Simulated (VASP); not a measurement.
Write the native input for VASP 6.6.1 that does the following.

```yaml
Task: single point
Functional: PBEsol
Potentials_or_basis: VASP PAW PBE potentials, release 64 (Cd, Sn_d, Te)
Cutoff: 500 eV
k_mesh: 6 × 6 × 6
Occupations: fermi-dirac, width 0.05 eV
Spin: no spin polarisation
Dipole_correction: no
Further_INCAR_settings: ALGO = Normal; EDIFF = 1e-06; NBANDS = 27
```

The structure of CdSnTe2 lies in POSCAR:

```
CdSnTe2
1.0
    2.1912356344      1.2651104834      6.9659212584
   -2.1912356344      1.2651104834      6.9659212584
    0.0000000000     -2.5302209668      6.9659212584
Cd Sn Te
1 1 2
Direct
    0.0000000000      0.0000000000      0.0000000000
    0.5000000000      0.5000000000      0.5000000000
    0.7452286475      0.7452286475      0.7452286475
    0.2547713525      0.2547713525      0.2547713525
```

These files were run (other wordings do the same):

INCAR

```
SYSTEM = CdSnTe2
  ALGO = Normal
  EDIFF = 1E-6
  ENCUT = 500
  GGA = PS
  GGA_COMPAT = .False.
  ISIF = 2
  ISMEAR = -1
  LASPH = .True.
  LCHARG = .True.
  LELF = .True.
  LREAL = .False.
  LVHAR = .True.
  LWAVE = .False.
  NBANDS = 27
  NELM = 120
  PREC = Accurate
  SIGMA = 0.05
```

KPOINTS

```
k-points
0
Gamma
  6 6 6
  0 0 0
```

Potentials or basis: VASP PAW PBE potentials, release 64 (Cd, Sn_d, Te).

Launch:

```console
$ cat potpaw_PBE.64/Cd/POTCAR potpaw_PBE.64/Sn_d/POTCAR potpaw_PBE.64/Te/POTCAR > POTCAR
$ mpirun -np 1 vasp_std > vasp.out
```

It gave:

- Pressure: 0.1 GPa
- Largest force: 0.016 eV/Å
- Band gap on the k mesh: zero (bands 19 and 20 overlap by 0.68 eV)

Caveat: semilocal functionals underestimate gaps, and a narrow one can read as zero; the PAW data sets were made with another functional, which shifts forces and pressure a little; spin-orbit coupling is left out, which moves the levels of the heavy elements.

Run time: 3.3 min on 1 thread of Intel(R) Xeon(R) Platinum 8375C CPU @ 2.90GHz (Ice Lake), on a shared host, peak memory 0.45 GiB.
